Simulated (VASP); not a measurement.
# V3Sb (Pm-3n) in VASP: single point with r2SCAN

Aim: the single point of V3Sb with r2SCAN.

Everything below comes from runs of VASP 6.6.1. Logs are shortened: lines on timing, memory, paths and dates and some standing lists are left out, and cuts for length are marked.

## Step 1: The cell of the first run

Symmetry: Pm-3n, No. 223, cubic system. The conventional cell has a = 4.942 Å, b = 4.942 Å, c = 4.942 Å, α = 90.00°, β = 90.00°, γ = 90.00°. Within 3.6 Å of Sb (site symmetry m-3) lie 12 V at 2.76 Å. V (site symmetry -4m2) has 10 V at 2.47 to 3.03 Å and 4 Sb at 2.76 Å within 3.3 Å.

## Step 2: Single point, r2SCAN

POSCAR reads:

```
V3Sb
1.0
    4.9417790000      0.0000000000      0.0000000000
    0.0000000000      4.9417790000      0.0000000000
    0.0000000000      0.0000000000      4.9417790000
Sb V
2 6
Direct
    0.0000000000      0.0000000000      0.0000000000
    0.5000000000      0.5000000000      0.5000000000
    0.2500000000      0.0000000000      0.5000000000
    0.5000000000      0.7500000000      0.0000000000
    0.7500000000      0.0000000000      0.5000000000
    0.5000000000      0.2500000000      0.0000000000
    0.0000000000      0.5000000000      0.7500000000
    0.0000000000      0.5000000000      0.2500000000
```

INCAR.step1 reads:

```
SYSTEM = V3Sb
PREC = Accurate
ENCUT = 520
ISMEAR = -1
SIGMA = 0.1
LREAL = .FALSE.
LASPH = .TRUE.
NELM = 100
NBANDS = 54
GGA = PE
ALGO = Normal
EDIFF = 1E-4
LWAVE = .TRUE.
LCHARG = .FALSE.
```

INCAR.step2 reads:

```
SYSTEM = V3Sb
PREC = Accurate
ENCUT = 520
EDIFF = 1E-6
ISMEAR = -1
SIGMA = 0.1
LREAL = .FALSE.
LASPH = .TRUE.
NELM = 100
ALGO = Normal
ISIF = 2
LWAVE = .FALSE.
LCHARG = .FALSE.
METAGGA = R2SCAN
LMIXTAU = .TRUE.
NBANDS = 54
ISTART = 1
```

KPOINTS reads:

```
Automatic mesh
0
G
  7 7 7
  0 0 0
```

Potentials or basis: VASP PAW PBE potentials, release 64 (Sb, V_sv).

Command:

```console
$ cat potpaw_PBE.64/Sb/POTCAR potpaw_PBE.64/V_sv/POTCAR > POTCAR
$ cp INCAR.step1 INCAR
$ mpirun -np 1 vasp_std > vasp.out
$ cp INCAR.step2 INCAR
$ mpirun -np 1 vasp_std > vasp.out
```

OUTCAR:

```text
SYSTEM = V3Sb
   PREC = Accurate
   ENCUT = 520
   EDIFF = 1E-6
   ISMEAR = -1
   LREAL = .FALSE.
   LASPH = .TRUE.
   NELM = 100
   ISIF = 2
   METAGGA = R2SCAN
   ISTART = 1

 ion  position               nearest neighbor table
   1  0.000  0.000  0.000-   3 2.76   4 2.76   5 2.76   6 2.76   7 2.76   8 2.76   3 2.76   5 2.76
                             7 2.76   8 2.76   4 2.76   6 2.76
   2  0.500  0.500  0.500-   3 2.76   4 2.76   5 2.76   6 2.76   7 2.76   8 2.76   4 2.76   6 2.76
                             3 2.76   5 2.76   7 2.76   8 2.76
   3  0.250  0.000  0.500-   5 2.47   5 2.47   1 2.76   1 2.76   2 2.76   2 2.76
   4  0.500  0.750  0.000-   6 2.47   6 2.47   1 2.76   2 2.76   2 2.76   1 2.76
   5  0.750  0.000  0.500-   3 2.47   3 2.47   1 2.76   1 2.76   2 2.76   2 2.76
   6  0.500  0.250  0.000-   4 2.47   4 2.47   1 2.76   2 2.76   2 2.76   1 2.76
   7  0.000  0.500  0.750-   8 2.47   8 2.47   1 2.76   2 2.76   1 2.76   2 2.76
   8  0.000  0.500  0.250-   7 2.47   7 2.47   1 2.76   2 2.76   1 2.76   2 2.76

  LATTYP: Found a simple cubic cell.
 ALAT       =     4.9417790000

  Lattice vectors:

 A1 = (   4.9417790000,   0.0000000000,   0.0000000000)
 A2 = (   0.0000000000,   4.9417790000,   0.0000000000)
 A3 = (   0.0000000000,   0.0000000000,   4.9417790000)

Analysis of symmetry for initial positions (statically):
=====================================================================
 Subroutine PRICEL returns:
 Original cell was already a primitive cell.

 Routine SETGRP: Setting up the symmetry group for a
 simple cubic supercell.

 Subroutine GETGRP returns: Found 48 space group operations
 (whereof 24 operations were pure point group operations)
 out of a pool of 48 trial point group operations.

The static configuration has the point symmetry T_h .
 The point group associated with its full space group is O_h .

Analysis of symmetry for dynamics (positions and initial velocities):
=====================================================================
 Subroutine PRICEL returns:
 Original cell was already a primitive cell.

 Routine SETGRP: Setting up the symmetry group for a
 simple cubic supercell.

 Subroutine GETGRP returns: Found 48 space group operations
 (whereof 24 operations were pure point group operations)
 out of a pool of 48 trial point group operations.

The dynamic configuration has the point symmetry T_h .
 The point group associated with its full space group is O_h .

 Subroutine INISYM returns: Found 48 space group operations
 (whereof 24 operations are pure point group operations),
 and found     1 'primitive' translations

----------------------------------------------------------------------------------------

                                     Primitive cell

  volume of cell :     120.6841

  direct lattice vectors                    reciprocal lattice vectors
     4.941779000  0.000000000  0.000000000     0.202356277  0.000000000  0.000000000
     0.000000000  4.941779000  0.000000000     0.000000000  0.202356277  0.000000000
     0.000000000  0.000000000  4.941779000     0.000000000  0.000000000  0.202356277

  length of vectors
     4.941779000  4.941779000  4.941779000     0.202356277  0.202356277  0.202356277

  position of ions in fractional coordinates (direct lattice)
     0.000000000  0.000000000  0.000000000
     0.500000000  0.500000000  0.500000000
     0.250000000  0.000000000  0.500000000
     0.500000000  0.750000000  0.000000000
     0.750000000  0.000000000  0.500000000
     0.500000000  0.250000000  0.000000000
     0.000000000  0.500000000  0.750000000
     0.000000000  0.500000000  0.250000000

  ion indices of the primitive-cell ions
   primitive index   ion index
                 1           1
                 2           2
                 3           3
                 4           4
                 5           5
                 6           6
                 7           7
                 8           8

----------------------------------------------------------------------------------------

 KPOINTS: Automatic mesh

Automatic generation of k-mesh.
 Grid dimensions read from file:
 generate k-points for:    7    7    7

 Generating k-lattice:

  Cartesian coordinates                     Fractional coordinates (reciprocal lattice)
     0.028908040  0.000000000  0.000000000     0.142857143  0.000000000  0.000000000
     0.000000000  0.028908040  0.000000000     0.000000000  0.142857143  0.000000000
     0.000000000  0.000000000  0.028908040     0.000000000  0.000000000  0.142857143

  Length of vectors
     0.028908040  0.028908040  0.028908040

  Shift w.r.t. Gamma in fractional coordinates (k-lattice)
     0.000000000  0.000000000  0.000000000

 Subroutine IBZKPT returns following result:
 ===========================================

 Found     20 irreducible k-points:

 Following reciprocal coordinates:
            Coordinates               Weight
  0.000000  0.000000  0.000000      1.000000
  0.142857  0.000000  0.000000      6.000000
  0.285714  0.000000  0.000000      6.000000
  0.428571  0.000000  0.000000      6.000000
  0.142857  0.142857  0.000000     12.000000
  0.285714  0.142857  0.000000     24.000000
[... 12 lines left out ...]
  0.428571  0.428571  0.285714     24.000000
  0.428571  0.428571  0.428571      8.000000
   k-points           NKPTS =     20   k-points in BZ     NKDIM =     20   number of bands    NBANDS=     54
   number of dos      NEDOS =    301   number of ions     NIONS =      8
   total plane-waves  NPLWV =  64000
   dimension x,y,z NGX =    40 NGY =   40 NGZ =   40
   dimension x,y,z NGXF=    80 NGYF=   80 NGZF=   80
   ions per type =               2   6
   NGX,Y,Z   is equivalent  to a cutoff of  13.46, 13.46, 13.46 a.u.
   NGXF,Y,Z  is equivalent  to a cutoff of  26.91, 26.91, 26.91 a.u.
 SYSTEM =  V3Sb
   PREC   = accura    normal or accurate (medium, high low for compatibility)
   ISTART =      1    job   : 0-new  1-cont  2-samecut
   ICHARG =      0    charge: 1-file 2-atom 10-const
   ISPIN  =      1    spin polarized calculation?
   LNONCOLLINEAR =      F non collinear calculations
   LSORBIT =      F    spin-orbit coupling
   LASPH  =      T    aspherical Exc in radial PAW
   ENCUT  =  520.0 eV  38.22 Ry    6.18 a.u.   9.19  9.19  9.19*2*pi/ulx,y,z
   NELM   =    100;   NELMIN=  2; NELMDL=  0     # of ELM steps
   EDIFF  = 0.1E-05   stopping-criterion for ELM
   LREAL  =      F    real-space projection
   EDIFFG = 0.1E-04   stopping-criterion for IOM
   NSW    =      0    number of steps for IOM
   IBRION =     -1    ionic relax: 0-MD 1-quasi-New 2-CG
   NFREE  =      0    steps in history (QN), initial steepest desc. (CG)
   ISIF   =      2    stress and relaxation
   ISYM   =      2    0-nonsym 1-usesym 2-fastsym
   POTIM  = 0.5000    time-step for ionic-motion
   TEBEG  =    0.0;   TEEND  =   0.0 temperature during run
   PSTRESS=    0.0 pullay stress
   NELECT =      88.0000    total number of electrons
   NUPDOWN=      -1.0000    fix difference up-down
   EMIN   =  10.00;   EMAX   =-10.00  energy-range for DOS
   EFERMI =   0.00;   METHOD = LEGACY
   ISMEAR =    -1;   SIGMA  =   0.10  broadening in eV -4-tet -1-fermi 0-gaus
   EFERMI_NEDOS =   21; number of points for ismear=-14 and -15
   IALGO  =     38    algorithm
   IMIX   =      4    mixing-type and parameters
     AMIX     =   0.40;   BMIX     =  1.00
     AMIX_MAG =   1.60;   BMIX_MAG =  1.00
  volume/ion in A,a.u.               =      15.09       101.80
  Fermi-wavevector in a.u.,A,eV,Ry     =   1.473508  2.784526 29.541308  2.171225
  Thomas-Fermi vector in A             =   2.588392
   LORBIT       =      0    0 simple, 1 ext, 2 COOP (PROOUT), +10 PAW based schemes
   METAGGA = R2SCAN    functional components
   LHFCALC =     F    Hartree Fock is set to
   AEXX    =    0.0000 exact exchange contribution
   IVDW    =     0    specifies the selected vdW correction
   LEPSILON=     F    determine dielectric tensor
   LRPA    =     F    only Hartree local field effects (RPA)
 non-spin polarized calculation
  energy-cutoff  :      520.00
  volume of cell :      120.68
 maximum number of plane-waves:      3265
 NGX is ok and might be reduce to    40
   NGX = 19   NGY = 19   NGZ = 19

 number of electron      88.0000030 magnetization

 Free energy of the ion-electron system (eV)
  ---------------------------------------------------
  ext. energy  EPLUGINS =         0.00000000
  ---------------------------------------------------
  free energy    TOTEN  =      -138.38945294 eV

  energy without entropy =     -138.23684688  energy(sigma->0) =     -138.31314991

 E-fermi :  10.8651     XC(G=0): -13.4697

 val. band max:       10.8593186009   @ k =   0.4286   0.4286   0.4286
 cond. band min:      10.8873066833   @ k =   0.4286   0.4286   0.2857
 fundamental gap:      0.0279880824
 Fermi energy:        10.8651014584

 k-point     1 :       0.0000    0.0000    0.0000
  band No.  band energies     occupation
      1     -55.7919      2.00000
      2     -55.7475      2.00000
      3     -55.7475      2.00000
      4     -55.6117      2.00000
      5     -55.6117      2.00000
      6     -55.6117      2.00000
[... 46 lines left out ...]
     53      13.3028      0.00000
     54      13.3035      0.00000

 k-point     2 :       0.1429    0.0000    0.0000
  band No.  band energies     occupation
      1     -55.7881      2.00000
      2     -55.7491      2.00000
      3     -55.7424      2.00000
      4     -55.6191      2.00000
      5     -55.6117      2.00000
      6     -55.6117      2.00000
[... 46 lines left out ...]
     53      13.2095      0.00000
     54      13.3071      0.00000
[... 967 lines left out ...]
     53      12.6074      0.00000
     54      12.6767      0.00000

 k-point    20 :       0.4286    0.4286    0.4286
  band No.  band energies     occupation
      1     -55.7083      2.00000
      2     -55.7026      2.00000
      3     -55.7026      2.00000
      4     -55.6718      2.00000
      5     -55.6718      2.00000
      6     -55.6682      2.00000
[... 46 lines left out ...]
     53      12.6229      0.00000
     54      12.6409      0.00000

------------------------ aborting loop because EDIFF is reached ----------------------------------------

  FORCE on cell =-STRESS in cart. coord.  units (eV):
  Direction    XX          YY          ZZ          XY          YZ          ZX
  --------------------------------------------------------------------------------------
  -------------------------------------------------------------------------------------
  Total       -2.5200541     -2.5200541     -2.5200541      0.0000000     -0.0000000     -0.0000000
  in kB      -33.4557277    -33.4557277    -33.4557277      0.0000000     -0.0000000     -0.0000000
  external PRESSURE =     -33.4557277 kB  Pullay stress =       0.0000000 kB

 VOLUME and BASIS-vectors are now :
 -----------------------------------------------------------------------------
  energy-cutoff  :      520.00
  volume of cell :      120.68
      direct lattice vectors                 reciprocal lattice vectors
     4.941779000  0.000000000  0.000000000     0.202356277  0.000000000  0.000000000
     0.000000000  4.941779000  0.000000000     0.000000000  0.202356277  0.000000000
     0.000000000  0.000000000  4.941779000     0.000000000  0.000000000  0.202356277

 POSITION                                       TOTAL-FORCE (eV/Angst)
 -----------------------------------------------------------------------------------
      0.00000      0.00000      0.00000        -0.000000      0.000000     -0.000000
      2.47089      2.47089      2.47089        -0.000000      0.000000     -0.000000
      1.23544      0.00000      2.47089        -0.000000     -0.000000     -0.000000
      2.47089      3.70633      0.00000        -0.000000     -0.000000      0.000000
      3.70633      0.00000      2.47089         0.000000      0.000000      0.000000
      2.47089      1.23544      0.00000        -0.000000     -0.000000      0.000000
      0.00000      2.47089      3.70633         0.000000     -0.000000     -0.000000
      0.00000      2.47089      1.23544        -0.000000      0.000000      0.000000
 -----------------------------------------------------------------------------------
    total drift:                               -0.000000     -0.000000      0.000000

  FREE ENERGIE OF THE ION-ELECTRON SYSTEM (eV)
  ---------------------------------------------------
  free  energy   TOTEN  =      -138.3894529448 eV

  energy  without entropy=     -138.2368468791  energy(sigma->0) =     -138.31314991
```

Run time: 5.5 min. Hardware: 1 thread of Intel Xeon Platinum 8375C at 2.90GHz (Ice Lake), shared host; peak memory 0.29 GiB.

Results:

```yaml
Free_energy: -138.3895 eV
Pressure: -3.3 GPa
Band_gap_on_the_k_mesh: zero (filled and empty bands touch)
```

Levels at points of the mesh, in eV from the Fermi level:
| k point | band 42 | band 43 | band 44 | band 45 | band 46 | band 47 |
| --- | --- | --- | --- | --- | --- | --- |
| (0.00, 0.00, 0.00) | -0.91 | -0.35 | -0.35 | 1.53 | 1.53 | 1.53 |

Caveat: the cell stands under tension; the PAW data sets were made with another functional, which shifts forces and pressure a little; spin-orbit coupling is left out, which moves the levels of the heavy elements.

The gap in the log of VASP goes by the Fermi energy; the results here count the filled bands.